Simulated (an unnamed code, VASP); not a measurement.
**BaS: VASP beside the unnamed code**

Aim: how closely do two programs agree when they are given the same cell, functional and k mesh? The cell is taken from a series of VASP runs on this material, whose earlier steps may have relaxed, scaled or displaced it; both programs get it as it stands.

Method: plane waves, with VASP 6.6.1 beside it; zone-centre phonons at PBE, in the unnamed code.

## 1. The structure

It takes space group Fm-3m (No. 225, cubic). Conventional cell: a = 6.388 Å, b = 6.388 Å, c = 6.388 Å, α = 90.00°, β = 90.00°, γ = 90.00°. Ba has 6 S at 3.19 Å nearest. Nearest to S lie 6 Ba at 3.19 Å. Farther neighbours and most contacts between anions are not listed.

Structure file:

```cif
data_structure
_symmetry_space_group_name_H-M 'P 1'
_symmetry_Int_Tables_number 1
_cell_length_a 4.5166
_cell_length_b 4.5166
_cell_length_c 4.5166
_cell_angle_alpha 60.000
_cell_angle_beta 60.000
_cell_angle_gamma 60.000
_cell_volume 65.15
loop_
_atom_site_label
_atom_site_type_symbol
_atom_site_fract_x
_atom_site_fract_y
_atom_site_fract_z
_atom_site_occupancy
Ba1 Ba 0.00000 0.00000 0.00000 1
S2 S 0.50000 0.50000 0.50000 1
```

## 2. VASP: zone-centre phonons, PBE

Second derivatives magnify differences that forces hide, and they need a tight electronic threshold.

Lines of VASP's logs that name or quote its potential files are left out.

File INCAR:

```
SYSTEM = BaS
PREC = Accurate
ENCUT = 400
EDIFF = 1E-08
NELM = 100
ISMEAR = 0
SIGMA = 0.02
LREAL = .FALSE.
ALGO = Normal
GGA = PE
NBANDS = 14
LORBIT = 11
LWAVE = .FALSE.
LCHARG = .FALSE.
KPAR = 4
IBRION = 8
LEPSILON = .TRUE.
```

File POSCAR:

```
BaS
1.0
    0.0000000000      3.1937500000      3.1937500000
    3.1937500000      0.0000000000      3.1937500000
    3.1937500000      3.1937500000      0.0000000000
Ba S
1 1
Direct
    0.0000000000      0.0000000000      0.0000000000
    0.5000000000      0.5000000000      0.5000000000
```

File KPOINTS:

```
Automatic mesh
0
Gamma
12 12 12
0 0 0
```

PAW data sets: Ba_sv and S (PBE family, release 64).

The run is started by

```sh
> mpirun -np 4 vasp_std
```

Numbers of over 12 decimals in the logs are rounded to 6 here.

Log:

```text
[banner, memory and clock lines left out]
running    4 mpi-ranks, on    1 nodes
 distrk:  each k-point on    1 cores,    4 groups
 distr:  one band on    1 cores,    1 groups

 POSCAR found type information on POSCAR BaS
 POSCAR found :  2 types and       2 ions
 LDA part: xc-table for (Slater+PW92), standard interpolation
 POSCAR, INCAR and KPOINTS ok, starting setup
 FFT: planning ... GRIDC
 FFT: planning ... GRID_SOFT
 FFT: planning ... GRID
 WAVECAR not read
 entering main loop
       N       E                     dE             d eps       ncg     rms          rms(c)
DAV:   1     0.714756868482E+02    0.71476E+02   -0.58985E+03  2016   0.807E+02
DAV:   2    -0.652754708322E+01   -0.78003E+02   -0.71137E+02  2698   0.160E+02
DAV:   3    -0.105778831577E+02   -0.40503E+01   -0.40214E+01  2686   0.388E+01
DAV:   4    -0.106634050661E+02   -0.85522E-01   -0.85491E-01  2604   0.582E+00
DAV:   5    -0.106653721241E+02   -0.19671E-02   -0.19669E-02  2812   0.740E-01    0.481E+00
DAV:   6    -0.101662593185E+02    0.49911E+00   -0.80072E-01  2442   0.529E+00    0.333E+00
DAV:   7    -0.101691801460E+02   -0.29208E-02   -0.21466E-01  2718   0.255E+00    0.211E+00
DAV:   8    -0.101822649138E+02   -0.13085E-01   -0.25731E-02  2194   0.110E+00    0.212E-01
DAV:   9    -0.101829955608E+02   -0.73065E-03   -0.41633E-03  2604   0.460E-01    0.148E-01
DAV:  10    -0.101838404839E+02   -0.84492E-03   -0.95913E-04  2166   0.199E-01    0.426E-02
DAV:  11    -0.101839427057E+02   -0.10222E-03   -0.13318E-04  2430   0.689E-02    0.168E-02
DAV:  12    -0.101839466338E+02   -0.39281E-05   -0.76328E-06  2430   0.182E-02    0.543E-03
DAV:  13    -0.101839464895E+02    0.14433E-06   -0.42059E-07  2474   0.392E-03    0.181E-03
DAV:  14    -0.101839465363E+02   -0.46825E-07   -0.45110E-08  2514   0.143E-03    0.471E-04
DAV:  15    -0.101839465313E+02    0.49820E-08   -0.96068E-10  1524   0.215E-04
   1 F= -.10183947E+02 E0= -.10183947E+02  d E =-.186558E-20
 Linear response reoptimize wavefunctions to high precision
DAV:   1    -0.101839465279E+02    0.33806E-08   -0.23639E-10  1644   0.105E-04
DAV:   2    -0.101839465279E+02   -0.54570E-11   -0.37408E-11  1272   0.371E-05
 Linear response G [H, r] |phi>, progress :
  Direction:   1
       N       E                     dE             d eps       ncg     rms
RMM:   1    -0.609042002535E+02   -0.60904E+02    0.31716E+02  4594   0.846E+01
RMM:   2    -0.640197619675E+02   -0.31156E+01   -0.12053E+01  3782   0.151E+01
RMM:   3    -0.643389837640E+02   -0.31922E+00   -0.20439E+00  4290   0.438E+00
RMM:   4    -0.643661183364E+02   -0.27135E-01   -0.13581E-01  4499   0.104E+00
RMM:   5    -0.643683899189E+02   -0.22716E-02   -0.72360E-03  4583   0.269E-01
RMM:   6    -0.643686404948E+02   -0.25058E-03   -0.19695E-03  4626   0.743E-02
RMM:   7    -0.643686671915E+02   -0.26697E-04   -0.65892E-04  4686   0.245E-02
RMM:   8    -0.643686708507E+02   -0.36592E-05    0.31077E-04  4595   0.777E-03
RMM:   9    -0.643686714909E+02   -0.64024E-06   -0.14085E-04  4472   0.262E-03
RMM:  10    -0.643686711752E+02    0.31575E-06    0.80650E-05  4316   0.975E-04
RMM:  11    -0.643686712460E+02   -0.70823E-07    0.10555E-05  3969   0.439E-04
RMM:  12    -0.643686710372E+02    0.20878E-06    0.62822E-07  3251   0.259E-04
RMM:  13    -0.643686714169E+02   -0.37971E-06    0.14220E-05  2684   0.206E-04
RMM:  14    -0.643686709558E+02    0.46115E-06    0.70047E-06  2336   0.186E-04
RMM:  15    -0.643686713198E+02   -0.36402E-06    0.31468E-05  2167   0.182E-04
RMM:  16    -0.643686713632E+02   -0.43356E-07    0.90366E-06  2038   0.182E-04
RMM:  17    -0.643686713458E+02    0.17345E-07    0.27846E-05  1949   0.181E-04
 Linear response G [H, r] |phi>, progress :
  Direction:   2
       N       E                     dE             d eps       ncg     rms
RMM:   1    -0.496675704296E+02   -0.49668E+02    0.42721E+02  4540   0.871E+01
RMM:   2    -0.538943790451E+02   -0.42268E+01   -0.89369E+00  3780   0.149E+01
RMM:   3    -0.541381723867E+02   -0.24379E+00   -0.13642E+00  4310   0.414E+00
RMM:   4    -0.541570376581E+02   -0.18865E-01   -0.84243E-02  4533   0.987E-01
RMM:   5    -0.541590727800E+02   -0.20351E-02   -0.54535E-03  4611   0.260E-01
RMM:   6    -0.541592563521E+02   -0.18357E-03   -0.81554E-04  4662   0.745E-02
RMM:   7    -0.541592793679E+02   -0.23016E-04    0.19127E-03  4719   0.240E-02
RMM:   8    -0.541592848455E+02   -0.54776E-05    0.16984E-03  4672   0.794E-03
RMM:   9    -0.541592854377E+02   -0.59223E-06    0.36228E-05  4575   0.247E-03
RMM:  10    -0.541592852682E+02    0.16946E-06    0.16094E-04  4415   0.880E-04
RMM:  11    -0.541592852559E+02    0.12324E-07    0.13489E-05  4045   0.368E-04
RMM:  12    -0.541592853711E+02   -0.11516E-06    0.20712E-05  3274   0.213E-04
RMM:  13    -0.541592853586E+02    0.12499E-07    0.36154E-05  2627   0.170E-04
RMM:  14    -0.541592855169E+02   -0.15833E-06    0.13205E-05  2341   0.160E-04
[...]
RMM:   7    -0.695060854202E+00   -0.70491E-07   -0.35716E-05  4571   0.148E-03
RMM:   8    -0.695060864373E+00   -0.10171E-07   -0.86686E-06  4736   0.491E-04
RMM:   9    -0.695060863361E+00    0.10122E-08   -0.52439E-06  4201   0.159E-04
RMM:  10    -0.695060857564E+00    0.57967E-08   -0.30307E-07  2960   0.688E-05
RMM:  11    -0.695060847621E+00    0.99435E-08   -0.71492E-07  2418   0.556E-05
[...]
RMM:  14    -0.782759734718E+00   -0.12671E-06   -0.30944E-07  5309   0.531E-05    0.303E-06
 change of polarisation eV/A/(eV/A) component  1 :     1.398     0.142     0.059
 dielectric tensor                  component  1 :     4.882     0.395     0.164
 Linear response to external field, progress :
  Direction:   2
       N       E                     dE             d eps       ncg     rms          rms(c)
RMM:   1    -0.757764236639E+00   -0.75776E+00   -0.30944E+00 10240   0.360E+00
RMM:   2    -0.777522410620E+00   -0.19758E-01   -0.75818E-02  9511   0.828E-01    0.161E+00
RMM:   3    -0.717573199155E+00    0.59949E-01   -0.11376E-01  8421   0.144E+00    0.815E-01
RMM:   4    -0.745934300356E+00   -0.28361E-01   -0.64575E-02  8391   0.115E+00    0.284E-01
RMM:   5    -0.778182291260E+00   -0.32248E-01   -0.33828E-03  8293   0.388E-01    0.600E-02
RMM:   6    -0.781017094918E+00   -0.28348E-02   -0.49674E-04  9508   0.912E-02    0.281E-02
RMM:   7    -0.782184235958E+00   -0.11671E-02   -0.11199E-04  9021   0.378E-02    0.785E-03
RMM:   8    -0.782713305502E+00   -0.52907E-03   -0.30678E-05  9345   0.152E-02    0.193E-03
RMM:   9    -0.782721920651E+00   -0.86151E-05   -0.27502E-05 10164   0.413E-03    0.862E-04
RMM:  10    -0.782774031926E+00   -0.52111E-04   -0.15592E-05  9255   0.215E-03    0.147E-04
RMM:  11    -0.782759422689E+00    0.14609E-04   -0.52855E-06 10068   0.656E-04    0.620E-05
RMM:  12    -0.782759657505E+00   -0.23482E-06   -0.34163E-06  9740   0.211E-04    0.282E-05
RMM:  13    -0.782759734494E+00   -0.76989E-07   -0.67487E-07  7287   0.806E-05    0.166E-05
RMM:  14    -0.782759844086E+00   -0.10959E-06   -0.24385E-07  5228   0.522E-05    0.394E-06
 change of polarisation eV/A/(eV/A) component  2 :     0.118     1.398     0.020
 dielectric tensor                  component  2 :     0.329     4.882     0.055
 Linear response to external field, progress :
  Direction:   3
       N       E                     dE             d eps       ncg     rms          rms(c)
RMM:   1    -0.757764188699E+00   -0.75776E+00   -0.30944E+00 10239   0.360E+00
RMM:   2    -0.777522347564E+00   -0.19758E-01   -0.75814E-02  9510   0.828E-01    0.161E+00
RMM:   3    -0.717573366372E+00    0.59949E-01   -0.11375E-01  8421   0.144E+00    0.815E-01
RMM:   4    -0.745934325655E+00   -0.28361E-01   -0.64575E-02  8391   0.115E+00    0.284E-01
RMM:   5    -0.778182282006E+00   -0.32248E-01   -0.33826E-03  8293   0.388E-01    0.600E-02
RMM:   6    -0.781017380869E+00   -0.28351E-02   -0.49645E-04  9514   0.912E-02    0.281E-02
RMM:   7    -0.782184394302E+00   -0.11670E-02   -0.10246E-04  9019   0.378E-02    0.786E-03
RMM:   8    -0.782713455223E+00   -0.52906E-03   -0.46681E-05  9338   0.152E-02    0.193E-03
RMM:   9    -0.782721857564E+00   -0.84023E-05   -0.20784E-05 10154   0.412E-03    0.861E-04
RMM:  10    -0.782773960525E+00   -0.52103E-04   -0.16751E-05  9251   0.216E-03    0.146E-04
RMM:  11    -0.782759428899E+00    0.14532E-04   -0.42936E-06 10058   0.659E-04    0.620E-05
RMM:  12    -0.782759685175E+00   -0.25628E-06   -0.34941E-06  9710   0.212E-04    0.286E-05
RMM:  13    -0.782759748504E+00   -0.63328E-07   -0.60373E-07  7289   0.817E-05    0.168E-05
RMM:  14    -0.782759856081E+00   -0.10758E-06   -0.26004E-07  5275   0.529E-05    0.397E-06
 change of polarisation eV/A/(eV/A) component  3 :     0.030     0.103     1.398
 dielectric tensor                  component  3 :     0.084     0.286     4.882
 Linear response DOF=           2
 Linear response progress:
  Degree of freedom:   1/  2
       N       E                     dE             d eps       ncg     rms          rms(c)
RMM:   1    -0.193115452576E+00   -0.19312E+00    0.18889E-01  8155   0.269E+00
RMM:   2    -0.200316853695E+00   -0.72014E-02   -0.24838E-02  8381   0.642E-01    0.858E-02
RMM:   3    -0.201133616383E+00   -0.81676E-03   -0.15233E-03  9569   0.174E-01    0.610E-02
RMM:   4    -0.201608525887E+00   -0.47491E-03   -0.15683E-04  8822   0.753E-02    0.154E-02
RMM:   5    -0.201752749426E+00   -0.14422E-03   -0.10593E-05  9673   0.173E-02    0.740E-03
RMM:   6    -0.201875979682E+00   -0.12323E-03   -0.14493E-06  8831   0.887E-03    0.124E-03
RMM:   7    -0.201867987762E+00    0.79919E-05   -0.19299E-07  9926   0.179E-03    0.532E-04
RMM:   8    -0.201873755085E+00   -0.57673E-05    0.18202E-07  9442   0.851E-04    0.122E-04
RMM:   9    -0.201873790712E+00   -0.35627E-07    0.18979E-08  9985   0.275E-04    0.595E-05
RMM:  10    -0.201874019867E+00   -0.22916E-06    0.60189E-08 10140   0.942E-05    0.203E-05
RMM:  11    -0.201874116259E+00   -0.96392E-07    0.16119E-08 10345   0.336E-05    0.665E-06
RMM:  12    -0.201874145507E+00   -0.29248E-07    0.61692E-09 10207   0.138E-05    0.961E-07
RMM:  13    -0.201874160581E+00   -0.15074E-07    0.35565E-09  9453   0.641E-06    0.352E-07
RMM:  14    -0.201874161343E+00   -0.76135E-09    0.17254E-09  7349   0.401E-06    0.127E-07
 first order change of Fermi-energy  -0.73213E-04
 force on displaced ion       1 direction 1 :  -2.116   0.000   0.000
 Born effective charge ion    1 direction 1 :   2.617   0.000   0.000
 Linear response progress:
  Degree of freedom:   2/  2
       N       E                     dE             d eps       ncg     rms          rms(c)
RMM:   1    -0.112651412437E+00   -0.11265E+00    0.14296E-03 10270   0.167E+00
RMM:   2    -0.110676454565E+00    0.19750E-02   -0.32237E-03  7630   0.282E-01    0.850E-02
RMM:   3    -0.111252167535E+00   -0.57571E-03   -0.39834E-04  7467   0.821E-02    0.403E-02
RMM:   4    -0.111883018060E+00   -0.63085E-03   -0.20391E-04  7652   0.572E-02    0.180E-02
RMM:   5    -0.111937440010E+00   -0.54422E-04   -0.22823E-05  8359   0.251E-02    0.816E-03
RMM:   6    -0.111942093246E+00   -0.46532E-05   -0.24252E-06  9539   0.449E-03    0.677E-03
RMM:   7    -0.111951174168E+00   -0.90809E-05    0.31269E-06  8578   0.287E-03    0.352E-03
RMM:   8    -0.111954471474E+00   -0.32973E-05    0.10970E-05  8727   0.148E-03    0.142E-03
RMM:   9    -0.111957057376E+00   -0.25859E-05    0.40337E-06  9006   0.564E-04    0.493E-04
RMM:  10    -0.111957138059E+00   -0.80683E-07    0.70666E-06  9681   0.234E-04    0.194E-04
RMM:  11    -0.111957147488E+00   -0.94290E-08    0.99524E-08  9960   0.593E-05    0.110E-04
 first order change of Fermi-energy   0.80430E-04
 force on displaced ion       2 direction 1 :  -2.119   0.000   0.000
 Born effective charge ion    2 direction 1 :  -2.618   0.000   0.000
 Born effective charges drift removed
 Linear response finished
```

Parts of OUTCAR (step 2):

```text
ion  position               nearest neighbor table
   1  0.000  0.000  0.000-   2 3.19   2 3.19   2 3.19   2 3.19   2 3.19   2 3.19
   2  0.500  0.500  0.500-   1 3.19   1 3.19   1 3.19   1 3.19   1 3.19   1 3.19

  LATTYP: Found a face centered cubic cell.
 ALAT       =     6.3875000000

 Subroutine GETGRP returns: Found 48 space group operations
 (whereof 48 operations were pure point group operations)

The static configuration has the point symmetry O_h .

 Found     72 irreducible k-points:

   k-points           NKPTS =     72   k-points in BZ     NKDIM =     72   number of bands    NBANDS=     14

   dimension x,y,z NGX =    30 NGY =   30 NGZ =   30
   dimension x,y,z NGXF=    60 NGYF=   60 NGZF=   60

   ENCUT  =  400.0 eV  29.40 Ry    5.42 a.u.   7.37  7.37  7.37*2*pi/ulx,y,z

   NELECT =      16.0000    total number of electrons

 k-points in reciprocal lattice and weights: Automatic mesh
   0.00000000  0.00000000  0.00000000       0.001
   0.08333333  0.00000000  0.00000000       0.005
   0.16666667  0.00000000  0.00000000       0.005
   0.25000000  0.00000000  0.00000000       0.005
   0.33333333  0.00000000  0.00000000       0.005
   0.41666667  0.00000000  0.00000000       0.005
   0.50000000  0.00000000  0.00000000       0.002
   0.08333333  0.08333333  0.00000000       0.003
   0.16666667  0.08333333  0.00000000       0.014
[...]
-0.33333333  0.50000000  0.16666667       0.007
  -0.25000000  0.50000000  0.25000000       0.003

 average (electrostatic) potential at core
       1 -36.7256       2 -87.6787

  Total        0.5818567      0.5818567      0.5818567     -0.0000000      0.0000000      0.0000000
  in kB       14.3084911     14.3084911     14.3084911     -0.0000000      0.0000000      0.0000000
  external PRESSURE =      14.3084911 kB  Pullay stress =       0.0000000 kB

  energy-cutoff  :      400.00
  volume of cell :       65.15
      direct lattice vectors                 reciprocal lattice vectors
     0.000000000  3.193750000  3.193750000    -0.156555773  0.156555773  0.156555773
     3.193750000  0.000000000  3.193750000     0.156555773 -0.156555773  0.156555773
     3.193750000  3.193750000  0.000000000     0.156555773  0.156555773 -0.156555773

 POSITION                                       TOTAL-FORCE (eV/Angst)
 -----------------------------------------------------------------------------------
      0.00000      0.00000      0.00000        -0.000000     -0.000000     -0.000000
      3.19375      3.19375      3.19375         0.000000      0.000000      0.000000
 -----------------------------------------------------------------------------------
    total drift:                               -0.000000      0.000000      0.000000

 MACROSCOPIC STATIC DIELECTRIC TENSOR (including local field effects in DFT)
 ------------------------------------------------------
           4.881893     0.000000     0.000000
          -0.000000     4.881893     0.000000
          -0.000000    -0.000000     4.881893
 ------------------------------------------------------

 PIEZOELECTRIC TENSOR (including local field effects)  for field in x, y, z        (C/m^2)
          XX          YY          ZZ          XY          YZ          ZX
  --------------------------------------------------------------------------------
  x     0.00000     0.00000     0.00000     0.00000     0.00000     0.00000
  y     0.00000     0.00000     0.00000     0.00000     0.00000     0.00000
  z     0.00000     0.00000     0.00000     0.00000     0.00000     0.00000

 BORN EFFECTIVE CHARGES (including local field effects) (in |e|, cummulative output)
 ---------------------------------------------------------------------------------
 ion    1
    1     2.61756     0.00000    -0.00000
    2    -0.00000     2.61756    -0.00000
    3     0.00000    -0.00000     2.61756
 ion    2
    1    -2.61756    -0.00000     0.00000
    2     0.00000    -2.61756     0.00000
    3    -0.00000     0.00000    -2.61756

 Eigenvectors and eigenvalues of the dynamical matrix
 ----------------------------------------------------

   1 f  =    4.462489 THz    28.038643 2PiTHz  148.852597 cm-1    18.455362 meV
             X         Y         Z           dx          dy          dz
      0.000000  0.000000  0.000000     0.000000    0.434868    0.000000
      3.193750  3.193750  3.193750     0.000000   -0.900494    0.000000

   2 f  =    4.462489 THz    28.038643 2PiTHz  148.852597 cm-1    18.455362 meV
             X         Y         Z           dx          dy          dz
      0.000000  0.000000  0.000000    -0.434868    0.000000    0.000000
      3.193750  3.193750  3.193750     0.900494    0.000000    0.000000

   3 f  =    4.462489 THz    28.038643 2PiTHz  148.852597 cm-1    18.455362 meV
             X         Y         Z           dx          dy          dz
      0.000000  0.000000  0.000000     0.000000    0.000000   -0.434868
      3.193750  3.193750  3.193750     0.000000    0.000000    0.900494

   4 f/i=    0.001076 THz     0.006761 2PiTHz    0.035891 cm-1     0.004450 meV
             X         Y         Z           dx          dy          dz
      0.000000  0.000000  0.000000     0.900494    0.000000    0.000000
      3.193750  3.193750  3.193750     0.434868    0.000000    0.000000

   5 f/i=    0.001076 THz     0.006761 2PiTHz    0.035891 cm-1     0.004450 meV
             X         Y         Z           dx          dy          dz
      0.000000  0.000000  0.000000     0.000000   -0.900494    0.000000
      3.193750  3.193750  3.193750     0.000000   -0.434868    0.000000

   6 f/i=    0.001076 THz     0.006761 2PiTHz    0.035891 cm-1     0.004450 meV
             X         Y         Z           dx          dy          dz
      0.000000  0.000000  0.000000     0.000000    0.000000    0.900494
      3.193750  3.193750  3.193750     0.000000    0.000000    0.434868

 MACROSCOPIC STATIC DIELECTRIC TENSOR IONIC CONTRIBUTION
 ------------------------------------------------------
           8.987378    -0.000000     0.000000
          -0.000000     8.987378     0.000000
           0.000000     0.000000     8.987378
 ------------------------------------------------------

 ELASTIC MODULI CONTR FROM IONIC RELAXATION (kBar)
 Direction    XX          YY          ZZ          XY          YZ          ZX
 --------------------------------------------------------------------------------
 XX           0.0000      0.0000      0.0000      0.0000      0.0000      0.0000
 YY           0.0000      0.0000      0.0000      0.0000      0.0000      0.0000
 ZZ           0.0000      0.0000      0.0000      0.0000      0.0000      0.0000
 XY           0.0000      0.0000      0.0000      0.0000      0.0000      0.0000
 YZ           0.0000      0.0000      0.0000      0.0000      0.0000      0.0000
 ZX           0.0000      0.0000      0.0000      0.0000      0.0000      0.0000
 --------------------------------------------------------------------------------

 PIEZOELECTRIC TENSOR IONIC CONTR  for field in x, y, z        (C/m^2)
          XX          YY          ZZ          XY          YZ          ZX
  --------------------------------------------------------------------------------
  x     0.00000     0.00000     0.00000     0.00000     0.00000     0.00000
  y     0.00000     0.00000     0.00000     0.00000     0.00000     0.00000
  z     0.00000     0.00000     0.00000     0.00000     0.00000     0.00000
```

Harder data sets than Ba_sv exist (the GW ones), and pressures, volumes and forces can shift noticeably with them.

(Part 1 of 2 ends here.)

[Lines on the potential files, build, host, timing and source positions are cut from VASP's logs without a mark.]

[Logs are printed without paths, hosts, clocks, repeated set-up lines and the standing remarks that a program may print on its own settings, such as how far it seeks lower states.]

[Hosts, paths, dates, database ids (printed as entryN), source tags and the programs' standing remarks are cut or masked in the printed files.]
